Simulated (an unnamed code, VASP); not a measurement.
## Cross-check of WN2 between VASP and the unnamed code

Aim: how closely do two programs agree when they are given the same cell, functional and k mesh? The cell is taken from a series of runs on this material, whose earlier steps may have relaxed, scaled, displaced or heated it; both programs get it as it stands.

Program: the unnamed code. Level of theory: plane waves, with VASP 6.6.1 beside it; LDA. Results are calculated unless marked as measured.

### Step 1. Set-up

The structure is hexagonal, space group P-6m2 (No. 187). Conventional cell: a = 2.874 Å, b = 2.874 Å, c = 3.869 Å, α = 90.00°, β = 90.00°, γ = 120.00°. Nearest to W lie 6 N at 2.07 Å. Nearest to N lie 1 N at 1.40 Å and 3 W at 2.07 Å. Farther neighbours and most contacts between anions are not listed.

### Step 2. The unnamed code: zone-centre phonons, LDA

Unnamed-code runs on norm-conserving files, of PseudoDojo where its log says so.

Second derivatives magnify differences that forces hide, and they need a tight electronic threshold.

Input file input.yaml:

```yaml
crystal:
  lattice:
    - [2.8740848674, 0.0, 0.0]
    - [-1.4370424344, 2.4890305073, 0.0]
    - [0.0, 0.0, 3.8689543225]
  atoms:
    - { symbol: W, position: [0.6666666667, 0.3333333333, 0.5] }
    - { symbol: "N", position: [0.0, 0.0, 0.8186913075] }
    - { symbol: "N", position: [0.0, 0.0, 0.1813086925] }
kpoints:
  mp_grid: { grid: [9, 9, 6] }
hamiltonian:
  xc: lda
  pseudopotentials: { kind: nc, accuracy: standard }
scf:
  occupations: { method: fixed }
output:
  eigenvalues: true
basis:
  ecutwfc: 979.61
phonons:
  method: dfpt
  dielectric: true
  rigid_motions: translations
```

Run with:

```
dft run input.yaml --threads 4 --pin off --max-ram 8192MiB --backend cpu --events-out ev --progress --plain --runs-dir out
```

What it wrote:

```text
Warning: basis.ecutwfc = 979.61 eV is below the records' recommended 1142.878222 eV, and the density's cutoff is lower with it unless basis.ecutrho_ratio is high enough to keep the records' density cutoff: compare with a run at a higher cutoff
Engine: dft, aarch64-unknown-linux-gnu
Pseudopotentials: kind: nc
Pseudopotential: W, nc, valence charge 14, recommended cutoff 952.398519 eV (normal), W.nc.paw (PseudoDojo's, or run here from an input of PseudoDojo's; its table is named by hamiltonian.pseudopotentials.accuracy)
Pseudopotential: N, nc, valence charge 5, recommended cutoff 1142.878222 eV (normal), N.nc.paw (PseudoDojo's, or run here from an input of PseudoDojo's; its table is named by hamiltonian.pseudopotentials.accuracy)
Functional definition: SPW92
  exchange = slater_x
  correlation = pw_c
Crystal: 3 atoms, lattice volume = 27.677 Å³
Basis set: ecut = 979.61 eV, 1921 PW (Γ), exchange–correlation on 60×60×80 points (8 copies of the dense FFT grid, shifted against one another)
Bands: 16, of which v1, the nominal top of the filled ones, is band 12 counted from 1 (11 counted from 0)
Symmetry: 12 space group operations
k-points: 140 of 486 (irreducible under 2 space group operations, time reversal used)
Non-local potential: W, projectors of the file, l = 0: 2, l = 1: 2, l = 2: 2, l = 3: 2
Non-local potential: N, projectors of the file, l = 0: 2, l = 1: 2
Initial density: superposition of atomic densities (chi_scale 0.1, normalization cell, long waves kept (reshape's long-wave potential 0.00 eV rms))
Initial wavefunctions: pseudopotential atomic-orbital guess
Functional: x = slater, c = lda
SCF iter   1: F=—  HF=-2632.532076 eV  |F-HF|=—  |Δ(HF+E_count)|=         —  Δρ=1.11e-1  dr2=2.48e0  ethr=3.10e-3  ⟨swp⟩=5.1  Hψ=10747  notcnv=0  defer=271
preconditioner: auto → none  [insulator: Δε(μ)=1.464 eV  Ē_g=12.445 eV  n_scr=8 (ndim 8)  ℏωp=28.2 eV  f_vac=0.000  ε∞_Penn≈6.1]
SCF iter   2: F=—  HF=-2631.806758 eV  |F-HF|=—  |Δ(HF+E_count)|=   7.25e-1  Δρ=4.81e-2  dr2=6.83e-1  ethr=3.10e-3  ⟨swp⟩=2.8  Hψ=5072  notcnv=0  defer=276
SCF iter   3: F=—  HF=-2631.728806 eV  |F-HF|=—  |Δ(HF+E_count)|=   7.80e-2  Δρ=3.39e-2  dr2=3.38e-1  ethr=2.85e-3  ⟨swp⟩=2.4  Hψ=3985  notcnv=0  defer=239
SCF iter   4: F=—  HF=-2631.660334 eV  |F-HF|=—  |Δ(HF+E_count)|=   6.85e-2  Δρ=1.22e-2  dr2=2.58e-2  ethr=1.41e-3  ⟨swp⟩=1.9  Hψ=3140  notcnv=0  defer=274
SCF iter   5: F=—  HF=-2631.655259 eV  |F-HF|=—  |Δ(HF+E_count)|=   5.07e-3  Δρ=1.87e-3  dr2=3.83e-4  ethr=1.08e-4  ⟨swp⟩=2.5  Hψ=3463  notcnv=0  defer=276
SCF iter   6: F=—  HF=-2631.655223 eV  |F-HF|=—  |Δ(HF+E_count)|=   3.61e-5  Δρ=2.47e-4  dr2=6.89e-6  ethr=1.60e-6  ⟨swp⟩=2.3  Hψ=3650  notcnv=0  defer=276
SCF iter   7: F=—  HF=-2631.655226 eV  |F-HF|=—  |Δ(HF+E_count)|=   3.52e-6  Δρ=4.98e-5  dr2=7.90e-7  ethr=2.87e-8  ⟨swp⟩=2.3  Hψ=3531  notcnv=0  defer=58
SCF iter   8: F=—  HF=-2631.655224 eV  |F-HF|=—  |Δ(HF+E_count)|=   2.19e-6  Δρ=1.03e-5  dr2=3.29e-8  ethr=3.29e-9  ⟨swp⟩=2.2  Hψ=3545  notcnv=0  defer=21
SCF iter   9: F=—  HF=-2631.655224 eV  |F-HF|=—  |Δ(HF+E_count)|=   6.02e-9  Δρ=1.03e-6  dr2=3.37e-10  ethr=1.37e-10  ⟨swp⟩=2.6  Hψ=3321  notcnv=0  defer=21
SCF iter  10: F=-2631.655224 eV  HF=-2631.655224 eV  |F-HF|=5.46e-12  |Δ(HF+E_count)|=  5.09e-11  Δρ=1.89e-7  dr2=5.67e-12  ethr=1.00e-12  ⟨swp⟩=10.3  Hψ=15968  notcnv=0
SCF 1 converged in 10 iterations: F = -2631.655224 eV  dr2 = 5.67e-12
NSCF: frozen V_eff on 4 k-points
DFPT response loops at Γ: preconditioner auto → Resta (q_TF=auto, 2.664 Å⁻¹)  ε∞=6.7 (no band partly filled); β = 1.00, the filter's whole step (`scf.mixing.beta` (0.50) is not read by the response loops at its default; to damp them type it under 1.00, their step now; it binds the ground state too); Broyden in place of MSR1
── the response to a field inside a basis, on 10×10×6 k-points: an SCF that follows is theirs, and a resumed run solves both again ──
Bands: 13, of which v1, the nominal top of the filled ones, is band 12 counted from 1 (11 counted from 0)
k-points: 90 of 600 (irreducible under 4 space group operations, time reversal used)
Initial density: handed on by an earlier stage of this run
Initial wavefunctions: pseudopotential atomic-orbital guess (no wavefunctions were taken with the density)
Eigensolver: Dense (90 Hₖ)
SCF iter   1: F=—  HF=-2631.652076 eV  |F-HF|=—  |Δ(HF+E_count)|=         —  Δρ=4.74e-4  dr2=5.73e-6  ethr=1.00e-1
preconditioner: auto → none  [insulator: Δε(μ)=1.520 eV  Ē_g=10.465 eV  n_scr=8 (ndim 8)  ℏωp=28.2 eV  f_vac=0.000  ε∞_Penn≈8.3]
SCF iter   2: F=—  HF=-2631.652079 eV  |F-HF|=—  |Δ(HF+E_count)|=   2.77e-6  Δρ=2.41e-4  dr2=2.31e-6  ethr=2.39e-8
SCF iter   3: F=—  HF=-2631.652080 eV  |F-HF|=—  |Δ(HF+E_count)|=   9.92e-7  Δρ=1.24e-4  dr2=2.06e-6  ethr=9.63e-9
SCF iter   4: F=-2631.652080 eV  HF=-2631.652080 eV  |F-HF|=3.61e-10  |Δ(HF+E_count)|=   1.77e-7  Δρ=1.63e-5  dr2=1.08e-8  ethr=8.58e-9
SCF 1 converged in 4 iterations: F = -2631.652080 eV  dr2 = 1.08e-8
DFPT response loops at Γ: preconditioner auto → Resta (q_TF=auto, 2.664 Å⁻¹)  ε∞=6.3 (no band partly filled); β = 1.00, the filter's whole step (`scf.mixing.beta` (0.50) is not read by the response loops at its default; to damp them type it under 1.00, their step now; it binds the ground state too); Broyden in place of MSR1
WARN: field response: ε∞ stands inside a basis, on 10×10×6 points; the force constants stand on the 9×9×6 k-mesh, whose period is 11.36 times the interband length at k = (0.3333, 0.3333, -0.5000), direct gap 1.754 eV, under 14: take them and everything formed from them as unconverged, and compare with a denser kpoints.mp_grid
SCF converged after 10 iterations
Free energy (F): -2631.655224 eV
Harris-Foulkes:  -2631.655224 eV  (|F-HF|=5.46e-12)
Internal energy: -2631.655224 eV  (E = F + TS)
E sigma→0 (E₀):  -2631.655224 eV
Fermi energy:    18.147024 eV
--- Per-component energies (eV) ---
  E_band       = -78.637789
  E_kinetic    = 944.912860
  E_local      = -1524.785414  (includes V_loc(G=0)·N_el)
  E_nonlocal   = 288.300647
  E_hartree    = 355.594001
  E_xc         = -615.127013
  E_vxc        = -498.253910  (∫ρ·V_xc dr)
  E_ewald      = -2080.550306
  E_smearing   = -0.000000  (= −TS)
  E_closure    = 0.000000  (closes the sum)
  Σ components = -2631.655224   (vs F -2631.655224, Δ=0.00e0)
--- Band table (eV; the first three rows and the last of 140) ---
  k-point 0: bands = [... 8 lower, 11.8621, 15.9624, 15.9624, 16.8581, 19.4814, 19.4814, 21.8336, 22.5467]
  k-point 1: bands = [... 8 lower, 12.0173, 15.3767, 15.3767, 16.6203, 20.0131, 20.0131, 21.9542, 22.4803]
  k-point 2: bands = [... 8 lower, 12.4631, 14.3314, 14.3314, 15.7080, 20.6088, 20.6088, 22.5337, 22.6200]
  k-point 139: bands = [... 8 lower, 12.2149, 12.4962, 16.0403, 16.8655, 19.5608, 22.3580, 22.5377, 23.0475]
--- Phonons (Γ-DFPT): 4 representative perturbations + reference, on 140 of 486 k-points (Σ response iterations 12) ---
  k mesh reduced under 2 symmetry operations, with k and −k counted as one. Each operation leaves every solved perturbation unchanged. A smaller set is not considered because the run solves the response to a homogeneous field
  ASR residual: 3.330e-4 → 0.000e0 eV/Å²; symmetrization residual: 1.301e-6 eV/Å²
  ASR residual per site (eV/Å²): 3.33e-4 1.76e-4 1.76e-4
  Γ frequencies (cm⁻¹): 0.00 0.00 0.00 576.37 576.37 649.73 649.73 764.42 1123.26
  ε∞ (high-frequency dielectric tensor):
       14.418767     0.000000     0.000000
        0.000000    14.418767     0.000000
        0.000000     0.000000    10.732720
  ε⁰ (static dielectric tensor: ions relaxed, cell fixed):
       14.459582     0.000000     0.000000
        0.000000    14.459582     0.000000
        0.000000     0.000000    10.752373
  ε⁰ − ε∞ (ionic part):
        0.040815     0.000000     0.000000
        0.000000     0.040815    -0.000000
        0.000000    -0.000000     0.019653
  softest optical mode at Γ: 576.37 cm⁻¹; the repairs (sum rule, projections) moved no ω² at Γ by more than (1.91 cm⁻¹)²
  Born effective charges Z* (e; rows j = field, columns β = displacement):
    site 0:
         0.43058    0.00000    0.00000
         0.00000    0.43058   -0.00000
         0.00000   -0.00000   -0.39627
    site 1:
        -0.21529   -0.00000   -0.00000
        -0.00000   -0.21529    0.00000
         0.00000   -0.00000    0.19813
    site 2:
        -0.21529   -0.00000    0.00000
        -0.00000   -0.21529   -0.00000
        -0.00000    0.00000    0.19813
  Z* charge neutrality: 5.177e-3 e pre-enforcement
  solved inside a basis spanned on kpoints, on 10×10×6 k-points, its susceptibility summed on 14×14×10: ε∞ is read to err by 5.9e-2, Z* by 2.1e-2 e (field_mesh: kpoints solves on kpoints); Z* is corrected for what the basis lacks
  optical modes at Γ without the LO–TO term, one row a degenerate level:
      ω (cm⁻¹)  modes    IR ((D/Å)²/amu)
        576.37      2             0.3519
        649.73      2             0.0000
        764.42      1             0.1490
       1123.26      1             0.0000
  optical modes at Γ + LO–TO along q̂ = [1.0000, 0.0000, 0.0000]:
      ω (cm⁻¹)  modes    IR ((D/Å)²/amu)
        576.37      1             0.1759
        577.18      1             0.1759
[...]
optical modes at Γ + LO–TO along q̂ = [0.0000, 1.0000, 0.0000]:
      ω (cm⁻¹)  modes    IR ((D/Å)²/amu)
[...]
577.18      1             0.1759
        649.73      2             0.0000
        764.42      1             0.1490
       1123.26      1             0.0000
  optical modes at Γ + LO–TO along q̂ = [0.0000, 0.0000, 1.0000]:
      ω (cm⁻¹)  modes    IR ((D/Å)²/amu)
        576.37      2             0.3519
        649.73      2             0.0000
        765.12      1             0.1490
       1123.26      1             0.0000
```

The job ended after 44 s (4 threads of Arm Neoverse V2, shared host; peak memory 0.98 GiB).

(Part 1 of 3 ends here.)

[Lines on the potential files, build, host, timing and source positions are cut from VASP's logs without a mark.]

[Logs are printed without paths, hosts, clocks, repeated set-up lines and the standing remarks that a program may print on its own settings, such as how far it seeks lower states.]

[Hosts, paths, dates, database ids (printed as entryN), source tags and the programs' standing remarks are cut or masked in the printed files.]

[VASP runs that did not converge can be left out without a line of their own.]
